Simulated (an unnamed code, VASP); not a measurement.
**One calculation of BeCr3, two programs**

```
Cr Be
1.0
     3.51121    0.00000    0.00000
     0.00000    3.51121    0.00000
     0.00000    0.00000    3.51121
Cr Be
3 1
Cartesian
  1.7556 1.7556 0.0000
  1.7556 0.0000 1.7556
  0.0000 1.7556 1.7556
  0.0000 0.0000 0.0000
```

The cell comes from a database or a generator and needn't be the stable form of this composition.

Alike in both runs: task relaxation of cell and atoms; functional PBEsol; k mesh 6 × 6 × 6; occupations fermi-dirac, width 0.05 eV; collinear spin, ferromagnetic start; Hubbard terms Cr d U = 3 eV.

|  | VASP | unnamed code |
| --- | --- | --- |
| version | VASP 6.6.1 | unnamed code |
| potentials or method | VASP PAW PBE potentials, release 64 (Cr_pv, Be) | unnamed-code PAW |
| plane-wave cutoff (eV) | 600 | 420 |
| valence electrons in the cell | 38 | 44 |

VASP gave:

| Quantity | Value |
| --- | --- |
| gap on the k mesh at the Fermi level, each at its own relaxed structure (eV) | none |
| net moment per atom (μB) | 3.04 |
| size of the moment on the site where the two differ most (μB) | 3.79 |
| relaxed volume (Å³/atom) | 15.48 |
| relaxed cell length with the largest relative difference (Å) | 3.956 |
| energy change over the relaxation (meV/atom) | -310 |

What did the unnamed code give for the same quantities?

gap on the k mesh at the Fermi level, each at its own relaxed structure (eV): none; net moment per atom (μB): 0.97; size of the moment on the site where the two differ most (μB): 3.60; relaxed volume (Å³/atom): 14.50; relaxed cell length with the largest relative difference (Å): 3.291; energy change over the relaxation (meV/atom): -973.

The net moments differ so much that the two runs ended in different magnetic states, which moves the other rows too. Site moments also hang on the region over which each program counts them. The programs project onto different local orbitals, so the same U acts differently. A gap of «none» marks a metal or a gap that the smearing closes. The two sets of potentials don't hold the same shells in valence.

Caveats: the electronic state changed during the relaxation; the volume moved by over 15 %; the U is typed as a test and isn't derived for this compound; the PAW data sets were made with another functional, which shifts forces and pressure a little (VASP); the magnetic or orbital state may not be the lowest (unnamed code); the plane-wave basis is chosen anew once the cell has moved, so the energies of steps on either side of that aren't comparable (unnamed code); the PAW data sets come from PBE, with cores solved anew for the run's functional, which leaves a small shift of forces and pressure (unnamed code). The state reached can hang on the start; a lower one may exist.

How long it took:

|  | VASP | unnamed code |
| --- | --- | --- |
| wall time | not given | 158 s |
| run on | 1 core | 2 threads |
| processor | Intel Xeon 6975P-C (Granite Rapids) | Arm Neoverse V2 |
| launch command | `mpirun -np 1 vasp_std > vasp.out` | `dft run input.yaml --threads 2 --pin off --max-ram 5632MiB --backend cpu --events-out ev --progress --plain --runs-dir out` |

Each time is that of a single run on a shared host, so it is rough. The unnamed code's time covers its whole relaxation, of 22 steps. The unnamed code was a development build.
